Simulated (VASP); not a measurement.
# Ti2CCl2 in VASP: single point with PBEsol+U

Aim: the single point of Ti2CCl2 with PBEsol+U.

All numbers are computed with VASP 6.6.1; they aren't measurements. Logs are shortened: lines on timing, memory, paths and dates and some standing lists are left out, and cuts for length are marked.

## Step 1: The structure

The cell holds a slab with vacuum, 10 atoms: a = 3.234 Å, b = 3.234 Å, c = 29.807 Å, α = 90.00°, β = 90.00°, γ = 120.00°.

## Step 2: Single point, PBEsol+U

INCAR reads:

```
PREC = Accurate ; ENCUT = 520
EDIFF = 1E-6 ; ISMEAR = -1
SIGMA = 0.05 ; LREAL = False
LASPH = True ; NELM = 60
ALGO = Normal ; ISIF = 2
LWAVE = False ; LCHARG = False
LMAXMIX = 4 ; LDAU = True
LDAUTYPE = 2 ; LDAUL = -1 2 -1
LDAUU = 0 8 0 ; LDAUJ = 0 0 0
LDAUPRINT = 1 ; LDIPOL = True
IDIPOL = 3 ; DIPOL = 0.5 0.5 0.500
GGA = PS ; NBANDS = 53
```

KPOINTS reads:

```
regular mesh
0
Gamma
  7 7 1
```

POSCAR reads:

```
Ti2CCl2
1.0
    3.2337955393      0.0000000000      0.0000000000
   -1.6168977697      2.8005490877      0.0000000000
    0.0000000000      0.0000000000     29.8065792579
Cl Ti C
4 4 2
Direct
    0.3333333300      0.6666666600      0.2516222991
    0.6666666700      0.3333333400      0.4378077452
    0.3333333300      0.6666666600      0.5621922548
    0.6666666700      0.3333333400      0.7483777009
    0.6666666700      0.3333333400      0.3082159092
    0.3333333300      0.6666666600      0.3812141350
    0.6666666700      0.3333333400      0.6187858650
    0.3333333300      0.6666666600      0.6917840908
    0.0000000000      0.0000000000      0.3447150221
    0.0000000000      0.0000000000      0.6552849779
```

Potentials or basis: VASP PAW PBE potentials, release 64 (Cl, Ti_sv, C).

On the command line:

```console
$ cat potpaw_PBE.64/Cl/POTCAR potpaw_PBE.64/Ti_sv/POTCAR potpaw_PBE.64/C/POTCAR > POTCAR
$ mpirun -np 1 vasp_std > vasp.out
```

OUTCAR:

```text
PREC = Accurate
   ENCUT = 520
   EDIFF = 1E-6
   ISMEAR = -1
   LREAL = False
   LASPH = True
   NELM = 60
   ISIF = 2
   GGA = PS

 ion  position               nearest neighbor table
   1  0.333  0.667  0.252-   5 2.52   5 2.52   5 2.52
   2  0.667  0.333  0.438-   6 2.52   6 2.52   6 2.52
   3  0.333  0.667  0.562-   7 2.52   7 2.52   7 2.52
   4  0.667  0.333  0.748-   8 2.52   8 2.52   8 2.52
   5  0.667  0.333  0.308-   9 2.16   9 2.16   9 2.16   1 2.52   1 2.52   1 2.52   6 2.87   6 2.87
                             6 2.87
   6  0.333  0.667  0.381-   9 2.16   9 2.16   9 2.16   2 2.52   2 2.52   2 2.52   5 2.87   5 2.87
                             5 2.87
   7  0.667  0.333  0.619-  10 2.16  10 2.16  10 2.16   3 2.52   3 2.52   3 2.52   8 2.87   8 2.87
                             8 2.87
   8  0.333  0.667  0.692-  10 2.16  10 2.16  10 2.16   4 2.52   4 2.52   4 2.52   7 2.87   7 2.87
                             7 2.87
   9  0.000  0.000  0.345-   5 2.16   6 2.16   5 2.16   6 2.16   5 2.16   6 2.16
  10  0.000  0.000  0.655-   8 2.16   7 2.16   8 2.16   7 2.16   8 2.16   7 2.16

  LATTYP: Found a hexagonal cell.
 ALAT       =     3.2337955393
 C/A-ratio  =     9.2172120642

  Lattice vectors:

 A1 = (   3.2337955393,   0.0000000000,   0.0000000000)
 A2 = (  -1.6168977697,   2.8005490877,   0.0000000000)
 A3 = (   0.0000000000,   0.0000000000,  29.8065792579)

Analysis of symmetry for initial positions (statically):
=====================================================================
 Subroutine PRICEL returns:
 Original cell was already a primitive cell.

 Routine SETGRP: Setting up the symmetry group for a
 hexagonal supercell.

 Subroutine GETGRP returns: Found 12 space group operations
 (whereof 12 operations were pure point group operations)
 out of a pool of 24 trial point group operations.

The static configuration has the point symmetry D_3d.

Analysis of symmetry for dynamics (positions and initial velocities):
=====================================================================
 Subroutine PRICEL returns:
 Original cell was already a primitive cell.

 Routine SETGRP: Setting up the symmetry group for a
 hexagonal supercell.

 Subroutine GETGRP returns: Found 12 space group operations
 (whereof 12 operations were pure point group operations)
 out of a pool of 24 trial point group operations.

The dynamic configuration has the point symmetry D_3d.

 Subroutine INISYM returns: Found 12 space group operations
 (whereof 12 operations are pure point group operations),
 and found     1 'primitive' translations

----------------------------------------------------------------------------------------

                                     Primitive cell

  volume of cell :     269.9404

  direct lattice vectors                    reciprocal lattice vectors
     3.233795539  0.000000000  0.000000000     0.309234145  0.178536417  0.000000000
    -1.616897770  2.800549088  0.000000000     0.000000000  0.357072834  0.000000000
     0.000000000  0.000000000 29.806579258     0.000000000  0.000000000  0.033549640

  length of vectors
     3.233795539  3.233795539 29.806579258     0.357072834  0.357072834  0.033549640

  position of ions in fractional coordinates (direct lattice)
     0.333333330  0.666666660  0.251622299
     0.666666670  0.333333340  0.437807745
     0.333333330  0.666666660  0.562192255
     0.666666670  0.333333340  0.748377701
     0.666666670  0.333333340  0.308215909
     0.333333330  0.666666660  0.381214135
     0.666666670  0.333333340  0.618785865
     0.333333330  0.666666660  0.691784091
     0.000000000  0.000000000  0.344715022
[... 56 lines left out ...]
   ions per type =               4   4   2
   NGX,Y,Z   is equivalent  to a cutoff of  12.34, 12.34, 12.49 a.u.
   NGXF,Y,Z  is equivalent  to a cutoff of  24.68, 24.68, 24.99 a.u.
 SYSTEM =  unknown system
   PREC   = accura    normal or accurate (medium, high low for compatibility)
   ISTART =      0    job   : 0-new  1-cont  2-samecut
   ICHARG =      2    charge: 1-file 2-atom 10-const
   ISPIN  =      1    spin polarized calculation?
   LNONCOLLINEAR =      F non collinear calculations
   LSORBIT =      F    spin-orbit coupling
   LASPH  =      T    aspherical Exc in radial PAW
   ENCUT  =  520.0 eV  38.22 Ry    6.18 a.u.   6.01  6.01 55.42*2*pi/ulx,y,z
   NELM   =     60;   NELMIN=  2; NELMDL= -5     # of ELM steps
   EDIFF  = 0.1E-05   stopping-criterion for ELM
   LREAL  =      F    real-space projection
[... 7 lines left out ...]
   TEBEG  =    0.0;   TEEND  =   0.0 temperature during run
   PSTRESS=    0.0 pullay stress
   NELECT =      84.0000    total number of electrons
   NUPDOWN=      -1.0000    fix difference up-down
   EMIN   =  10.00;   EMAX   =-10.00  energy-range for DOS
   EFERMI =   0.00;   METHOD = LEGACY
   ISMEAR =    -1;   SIGMA  =   0.05  broadening in eV -4-tet -1-fermi 0-gaus
   EFERMI_NEDOS =   21; number of points for ismear=-14 and -15
   IALGO  =     38    algorithm
   IMIX   =      4    mixing-type and parameters
     AMIX     =   0.40;   BMIX     =  1.00
     AMIX_MAG =   1.60;   BMIX_MAG =  1.00
  volume/ion in A,a.u.               =      26.99       182.16
  Fermi-wavevector in a.u.,A,eV,Ry     =   1.109376  2.096416 16.744885  1.230714
  Thomas-Fermi vector in A             =   2.245914
   LORBIT       =      0    0 simple, 1 ext, 2 COOP (PROOUT), +10 PAW based schemes
 LDA+U is selected, type is set to LDAUTYPE =  2
   angular momentum for each species LDAUL =    -1    2   -1
   U (eV)           for each species LDAUU =   0.0  8.0  0.0
   J (eV)           for each species LDAUJ =   0.0  0.0  0.0
   GGA     = PS    functional components
   LHFCALC =     F    Hartree Fock is set to
   AEXX    =    0.0000 exact exchange contribution
   IVDW    =     0    specifies the selected vdW correction
   LEPSILON=     F    determine dielectric tensor
   LRPA    =     F    only Hartree local field effects (RPA)
 non-spin polarized calculation
  energy-cutoff  :      520.00
  volume of cell :      269.94
 maximum number of plane-waves:      7350
   NGX = 13   NGY = 13   NGZ =111

 dipolmoment           0.000000      0.000000      0.000000 electrons x Angstroem

atom =   5  type =  2  l = 2

 onsite density matrix

spin component  1
[... 116 lines left out ...]
  o =  0.1361  v =  0.0000 -0.0000 -1.0000 -0.0000  0.0000  0.0000  0.0000  0.0000  0.0000  0.0000      0.0000  0.0000  0.0000  0.0000  0.0000  0.0000  0.0000  0.0000  0.0000  0.0000
  o =  0.1361  v =  0.0000  0.0000  0.0000  0.0000  0.0000  0.0000 -0.0000 -1.0000 -0.0000  0.0000      0.0000  0.0000  0.0000  0.0000  0.0000  0.0000  0.0000  0.0000  0.0000  0.0000
  o =  0.1665  v =  0.3208 -0.5084  0.0000 -0.7706  0.2117  0.0000  0.0000  0.0000  0.0000  0.0000      0.0000  0.0000  0.0000  0.0000  0.0000  0.0000  0.0000  0.0000  0.0000  0.0000
  o =  0.1665  v =  0.0000  0.0000  0.0000  0.0000  0.0000  0.3208 -0.5084  0.0000 -0.7706  0.2117      0.0000  0.0000  0.0000  0.0000  0.0000  0.0000  0.0000  0.0000  0.0000  0.0000
  o =  0.1665  v = -0.2117 -0.7706 -0.0000  0.5084  0.3208  0.0000  0.0000  0.0000  0.0000  0.0000      0.0000  0.0000  0.0000  0.0000  0.0000  0.0000  0.0000  0.0000  0.0000  0.0000
  o =  0.1665  v =  0.0000  0.0000  0.0000  0.0000  0.0000 -0.2117 -0.7706 -0.0000  0.5084  0.3208      0.0000  0.0000  0.0000  0.0000  0.0000  0.0000  0.0000  0.0000  0.0000  0.0000
  o =  0.1866  v = -0.7706 -0.2117 -0.0000 -0.3208 -0.5084  0.0000  0.0000  0.0000  0.0000  0.0000      0.0000  0.0000  0.0000  0.0000  0.0000  0.0000  0.0000  0.0000  0.0000  0.0000
  o =  0.1866  v =  0.0000  0.0000  0.0000  0.0000  0.0000 -0.7706 -0.2117 -0.0000 -0.3208 -0.5084      0.0000  0.0000  0.0000  0.0000  0.0000  0.0000  0.0000  0.0000  0.0000  0.0000
  o =  0.1866  v = -0.5084  0.3208 -0.0000 -0.2117  0.7706  0.0000  0.0000  0.0000  0.0000  0.0000      0.0000  0.0000  0.0000  0.0000  0.0000  0.0000  0.0000  0.0000  0.0000  0.0000
  o =  0.1866  v =  0.0000  0.0000  0.0000  0.0000  0.0000 -0.5084  0.3208 -0.0000 -0.2117  0.7706      0.0000  0.0000  0.0000  0.0000  0.0000  0.0000  0.0000  0.0000  0.0000  0.0000

 number of electron      83.9999964 magnetization

 dipolmoment           0.000000      0.000000     -0.000000 electrons x Angstroem

 Free energy of the ion-electron system (eV)
  ---------------------------------------------------
  ext. energy  EPLUGINS =         0.00000000
  ---------------------------------------------------
  free energy    TOTEN  =       -51.38039954 eV

  energy without entropy =      -51.34803403  energy(sigma->0) =      -51.36421679

 E-fermi :   3.0359     XC(G=0):  -6.6237

 val. band max:        3.0042432596   @ k =   0.1429   0.1429   0.0000
 cond. band min:       3.1492036429   @ k =   0.2857   0.2857   0.0000
 fundamental gap:      0.1449603832
 Fermi energy:         3.0359363618

 k-point     1 :       0.0000    0.0000    0.0000
  band No.  band energies     occupation
      1     -56.7363      2.00000
      2     -56.7363      2.00000
      3     -56.6647      2.00000
      4     -56.6647      2.00000
      5     -33.2716      2.00000
      6     -33.2716      2.00000
[... 437 lines left out ...]
     52       5.4197      0.00000
     53       6.2446      0.00000

------------------------ aborting loop because EDIFF is reached ----------------------------------------

 vacuum level on the upper side and lower side of the slab       (xc-potential included)        -0.150        -0.150

  FORCE on cell =-STRESS in cart. coord.  units (eV):
  Direction    XX          YY          ZZ          XY          YZ          ZX
  --------------------------------------------------------------------------------------
  -------------------------------------------------------------------------------------
  Total        5.7870785      5.7870785      5.7897552     -0.0000000      0.0000000     -0.0000000
  in kB       34.3480487     34.3480487     34.3639358     -0.0000000      0.0000000     -0.0000000
  external PRESSURE =      34.3533444 kB  Pullay stress =       0.0000000 kB

 VOLUME and BASIS-vectors are now :
 -----------------------------------------------------------------------------
  energy-cutoff  :      520.00
  volume of cell :      269.94
      direct lattice vectors                 reciprocal lattice vectors
     3.233795539  0.000000000  0.000000000     0.309234145  0.178536417  0.000000000
    -1.616897770  2.800549088  0.000000000     0.000000000  0.357072834  0.000000000
     0.000000000  0.000000000 29.806579258     0.000000000  0.000000000  0.033549640

 POSITION                                       TOTAL-FORCE (eV/Angst)
 -----------------------------------------------------------------------------------
     -0.00000      1.86703      7.50000         0.000000      0.000000     -0.277383
      1.61690      0.93352     13.04955        -0.000000     -0.000000      0.279145
     -0.00000      1.86703     16.75703         0.000000      0.000000     -0.279145
      1.61690      0.93352     22.30658         0.000000     -0.000000      0.277383
      1.61690      0.93352      9.18686        -0.000000     -0.000000     -0.643904
     -0.00000      1.86703     11.36269         0.000000      0.000000      0.645531
      1.61690      0.93352     18.44389        -0.000000     -0.000000     -0.645531
     -0.00000      1.86703     20.61972         0.000000      0.000000      0.643904
      0.00000      0.00000     10.27478         0.000000      0.000000     -0.001575
      0.00000      0.00000     19.53180         0.000000      0.000000      0.001575
 -----------------------------------------------------------------------------------
    total drift:                                0.000000     -0.000000     -0.000000

  FREE ENERGIE OF THE ION-ELECTRON SYSTEM (eV)
  ---------------------------------------------------
  free  energy   TOTEN  =       -51.3803995378 eV

  energy  without entropy=      -51.3480340347  energy(sigma->0) =      -51.36421679

 vacuum level on the upper side and lower side of the slab         6.810         6.810
```

It took 2.6 min on 1 thread of Intel Xeon Platinum 8375C at 2.90GHz (Ice Lake), shared host; peak memory 0.39 GiB.

Results:

```
Free energy            : -51.3804 eV
Largest force          : 0.646 eV/Å
Band gap on the k mesh : none (metal or under the smearing width)
```

Forces on the atoms (eV/Å):
```
Cl   0.000  0.000 -0.277
Cl   0.000  0.000  0.279
Cl   0.000  0.000 -0.279
Cl   0.000  0.000  0.277
Ti   0.000  0.000 -0.644
Ti   0.000  0.000  0.646
Ti   0.000  0.000 -0.646
Ti   0.000  0.000  0.644
C    0.000  0.000 -0.002
C    0.000  0.000  0.002
```

Levels at points of the mesh, in eV from the Fermi level:
```csv
k point,band 38,band 39,band 40,band 41,band 42,band 43,band 44,band 45,band 46,band 47
"(0.00, 0.00, 0.00)",-2.66,-2.65,-2.65,-0.22,-0.22,-0.22,-0.22,0.63,0.65,1.56
```

Eigenvalues of the final occupation matrices:
```tsv
site	spin	trace	eigenvalues
site 5 d	1	0.84	0.14 0.17 0.17 0.19 0.19
site 5 d	2	0.84	0.14 0.17 0.17 0.19 0.19
site 6 d	1	0.84	0.14 0.17 0.17 0.19 0.19
site 6 d	2	0.84	0.14 0.17 0.17 0.19 0.19
site 7 d	1	0.84	0.14 0.17 0.17 0.19 0.19
site 7 d	2	0.84	0.14 0.17 0.17 0.19 0.19
site 8 d	1	0.84	0.14 0.17 0.17 0.19 0.19
site 8 d	2	0.84	0.14 0.17 0.17 0.19 0.19
```

Caveat: the PAW data sets were made with another functional, which shifts forces and pressure a little; U without spin polarisation on a metal has little footing.
